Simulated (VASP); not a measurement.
# CeSb (P4/mmm) in VASP: single point with r2SCAN

Aim: the single point of CeSb with r2SCAN.

Everything below comes from runs of VASP 6.6.1. Logs are shortened: lines on timing, memory, paths and dates and some standing lists are left out, and cuts for length are marked.

## 1. The cell of the first run

The structure is tetragonal, space group P4/mmm (No. 123). Conventional cell: a = 4.072 Å, b = 4.072 Å, c = 3.379 Å, α = 90.00°, β = 90.00°, γ = 90.00°. Ce (site symmetry 4/mmm) has 8 Sb at 3.34 Å and 6 Ce at 3.38 to 4.07 Å within 4.4 Å. Within 4.4 Å of Sb (site symmetry 4/mmm) lie 8 Ce at 3.34 Å and 6 Sb at 3.38 to 4.07 Å.

## 2. Single point, r2SCAN

POSCAR

```
CeSb
1.0
    0.0000000000      0.0000000000      3.3792510000
    4.0718710000      0.0000000000      0.0000000000
    0.0000000000      8.1437420000      0.0000000000
Ce Sb
2 2
Direct
    0.0000000000      0.0000000000      0.0000000000
    0.0000000000      0.0000000000      0.5000000000
    0.5000000000      0.5000000000      0.2500000000
    0.5000000000      0.5000000000      0.7500000000
```

INCAR.step1

```
PREC = Accurate
ENCUT = 520
ISMEAR = -1
SIGMA = 0.08
LREAL = F
LASPH = T
NELM = 100
NBANDS = 25
GGA = PE
ALGO = Normal
EDIFF = 1E-4
LWAVE = T
LCHARG = F
```

INCAR.step2

```
PREC = Accurate
ENCUT = 520
EDIFF = 1E-6
ISMEAR = -1
SIGMA = 0.08
LREAL = F
LASPH = T
NELM = 100
ALGO = Normal
ISIF = 2
LWAVE = F
LCHARG = F
METAGGA = R2SCAN
LMIXTAU = T
NBANDS = 25
ISTART = 1
```

KPOINTS

```
regular mesh
0
Gamma
  8 7 4
```

Potentials or basis: VASP PAW PBE potentials, release 64 (Ce, Sb).

On the command line:

```sh
$ cat potpaw_PBE.64/Ce/POTCAR potpaw_PBE.64/Sb/POTCAR > POTCAR
$ cp INCAR.step1 INCAR
$ mpirun -np 1 vasp_std > vasp.out
$ cp INCAR.step2 INCAR
$ mpirun -np 1 vasp_std > vasp.out
```

OUTCAR:

```text
PREC = Accurate
   ENCUT = 520
   EDIFF = 1E-6
   ISMEAR = -1
   LREAL = F
   LASPH = T
   NELM = 100
   ISIF = 2
   METAGGA = R2SCAN
   ISTART = 1

 ion  position               nearest neighbor table
   1  0.000  0.000  0.000-   3 3.34   4 3.34   3 3.34   4 3.34   3 3.34   4 3.34   3 3.34   4 3.34

   2  0.000  0.000  0.500-   3 3.34   4 3.34   3 3.34   4 3.34   3 3.34   4 3.34   3 3.34   4 3.34

   3  0.500  0.500  0.250-   1 3.34   2 3.34   1 3.34   2 3.34   1 3.34   2 3.34   1 3.34   2 3.34

   4  0.500  0.500  0.750-   1 3.34   2 3.34   1 3.34   2 3.34   1 3.34   2 3.34   1 3.34   2 3.34

  LATTYP: Found a simple orthorhombic cell.
 ALAT       =     3.3792510000
 B/A-ratio  =     1.2049625790
 C/A-ratio  =     2.4099251580

  Lattice vectors:

 A1 = (   0.0000000000,   0.0000000000,   3.3792510000)
 A2 = (   4.0718710000,   0.0000000000,   0.0000000000)
 A3 = (   0.0000000000,   8.1437420000,   0.0000000000)

Analysis of symmetry for initial positions (statically):
=====================================================================
 Subroutine PRICEL returns following result:

  LATTYP: Found a simple tetragonal cell.
 ALAT       =     4.0718710000
 C/A-ratio  =     0.8299012911

  Lattice vectors:

 A1 = (   4.0718710000,   0.0000000000,   0.0000000000)
 A2 = (   0.0000000000,   4.0718710000,   0.0000000000)
 A3 = (   0.0000000000,   0.0000000000,   3.3792510000)

   2 primitive cells build up your supercell.

 Routine SETGRP: Setting up the symmetry group for a
 simple orthorhombic supercell.

 Subroutine GETGRP returns: Found  8 space group operations
 (whereof  8 operations were pure point group operations)
 out of a pool of  8 trial point group operations.

The static configuration has the point symmetry D_2h.

Analysis of symmetry for dynamics (positions and initial velocities):
=====================================================================
 Subroutine PRICEL returns following result:

  LATTYP: Found a simple tetragonal cell.
 ALAT       =     4.0718710000
 C/A-ratio  =     0.8299012911

  Lattice vectors:

 A1 = (   4.0718710000,   0.0000000000,   0.0000000000)
 A2 = (   0.0000000000,   4.0718710000,   0.0000000000)
 A3 = (   0.0000000000,   0.0000000000,   3.3792510000)

[... 103 lines left out ...]
   ISPIN  =      1    spin polarized calculation?
   LNONCOLLINEAR =      F non collinear calculations
   LSORBIT =      F    spin-orbit coupling
   LASPH  =      T    aspherical Exc in radial PAW
   ENCUT  =  520.0 eV  38.22 Ry    6.18 a.u.   6.28  7.57 15.14*2*pi/ulx,y,z
   NELM   =    100;   NELMIN=  2; NELMDL=  0     # of ELM steps
   EDIFF  = 0.1E-05   stopping-criterion for ELM
   LREAL  =      F    real-space projection
   EDIFFG = 0.1E-04   stopping-criterion for IOM
   NSW    =      0    number of steps for IOM
   IBRION =     -1    ionic relax: 0-MD 1-quasi-New 2-CG
   NFREE  =      0    steps in history (QN), initial steepest desc. (CG)
   ISIF   =      2    stress and relaxation
   ISYM   =      2    0-nonsym 1-usesym 2-fastsym
   POTIM  = 0.5000    time-step for ionic-motion
   TEBEG  =    0.0;   TEEND  =   0.0 temperature during run
   PSTRESS=    0.0 pullay stress
   NELECT =      34.0000    total number of electrons
   NUPDOWN=      -1.0000    fix difference up-down
   EMIN   =  10.00;   EMAX   =-10.00  energy-range for DOS
   EFERMI =   0.00;   METHOD = LEGACY
   ISMEAR =    -1;   SIGMA  =   0.08  broadening in eV -4-tet -1-fermi 0-gaus
   EFERMI_NEDOS =   21; number of points for ismear=-14 and -15
   IALGO  =     38    algorithm
   IMIX   =      4    mixing-type and parameters
     AMIX     =   0.40;   BMIX     =  1.00
     AMIX_MAG =   1.60;   BMIX_MAG =  1.00
  volume/ion in A,a.u.               =      28.01       189.05
  Fermi-wavevector in a.u.,A,eV,Ry     =   1.100073  2.078837 16.465245  1.210161
  Thomas-Fermi vector in A             =   2.236478
   LORBIT       =      0    0 simple, 1 ext, 2 COOP (PROOUT), +10 PAW based schemes
   METAGGA = R2SCAN    functional components
   LHFCALC =     F    Hartree Fock is set to
   AEXX    =    0.0000 exact exchange contribution
   IVDW    =     0    specifies the selected vdW correction
   LEPSILON=     F    determine dielectric tensor
   LRPA    =     F    only Hartree local field effects (RPA)
 non-spin polarized calculation
  energy-cutoff  :      520.00
  volume of cell :      112.06
 maximum number of plane-waves:      3038
 NGX is ok and might be reduce to    28
   NGX = 13   NGY = 15   NGZ = 31

 number of electron      33.9999999 magnetization

 Free energy of the ion-electron system (eV)
  ---------------------------------------------------
  ext. energy  EPLUGINS =         0.00000000
  ---------------------------------------------------
  free energy    TOTEN  =      -116.89266855 eV

  energy without entropy =     -116.60297569  energy(sigma->0) =     -116.74782212

 E-fermi :   8.7350     XC(G=0): -11.0889

 val. band max:        8.6877399973   @ k =   0.0000   0.0000   0.5000
 cond. band min:       8.7464948260   @ k =   0.1250   0.1429   0.2500
 fundamental gap:      0.0587548287
 Fermi energy:         8.7350067637

 k-point     1 :       0.0000    0.0000    0.0000
  band No.  band energies     occupation
      1     -27.5445      2.00000
      2     -27.5214      2.00000
      3     -10.3009      2.00000
      4      -9.8383      2.00000
      5      -9.8374      2.00000
      6      -9.7788      2.00000
[... 661 lines left out ...]
     24       9.0854      0.02474
     25       9.1067      0.01902

 [... further k-points ...]

------------------------ aborting loop because EDIFF is reached ----------------------------------------

  FORCE on cell =-STRESS in cart. coord.  units (eV):
  Direction    XX          YY          ZZ          XY          YZ          ZX
  --------------------------------------------------------------------------------------
  -------------------------------------------------------------------------------------
  Total       -0.5250534     -0.5289750      0.1977928      0.0000000      0.0000000      0.0000000
  in kB       -7.5071583     -7.5632295      2.8280211      0.0000000      0.0000000      0.0000000
  external PRESSURE =      -4.0807889 kB  Pullay stress =       0.0000000 kB

 VOLUME and BASIS-vectors are now :
 -----------------------------------------------------------------------------
  energy-cutoff  :      520.00
  volume of cell :      112.06
      direct lattice vectors                 reciprocal lattice vectors
     0.000000000  0.000000000  3.379251000     0.000000000  0.000000000  0.295923564
     4.071871000  0.000000000  0.000000000     0.245587348  0.000000000  0.000000000
     0.000000000  8.143742000  0.000000000     0.000000000  0.122793674  0.000000000

 POSITION                                       TOTAL-FORCE (eV/Angst)
 -----------------------------------------------------------------------------------
      0.00000      0.00000      0.00000         0.000000      0.000000      0.000000
      0.00000      4.07187      0.00000         0.000000      0.000000      0.000000
      2.03594      2.03594      1.68963         0.000000     -0.000000     -0.000000
      2.03594      6.10781      1.68963         0.000000      0.000000     -0.000000
 -----------------------------------------------------------------------------------
    total drift:                               -0.000000     -0.000000     -0.000000

  FREE ENERGIE OF THE ION-ELECTRON SYSTEM (eV)
  ---------------------------------------------------
  free  energy   TOTEN  =      -116.8926685509 eV

  energy  without entropy=     -116.6029756924  energy(sigma->0) =     -116.74782212
```

Run time: 13 min. Hardware: 1 thread of AMD EPYC 9R45 (Zen 5), shared host; peak memory 0.33 GiB.

Results:

- Free energy: -116.8927 eV
- Pressure: -0.4 GPa
- Band gap on the k mesh: zero (bands 17 and 18 overlap by 0.47 eV)

Stress tensor (GPa, compression positive):
```
-0.75  0.00  0.00
 0.00 -0.76  0.00
 0.00  0.00  0.28
```

Caveat: the highest band is partly filled, so the run has too few bands; the PAW data sets were made with another functional, which shifts forces and pressure a little; spin-orbit coupling is left out, which moves the levels of the heavy elements; semilocal functionals describe open f shells poorly, which spoils levels, moments and volumes. Spin polarisation is off, so any magnetic state and its effect on volume and gap are missing.

The gap in the log of VASP goes by the Fermi energy; the results here count the filled bands.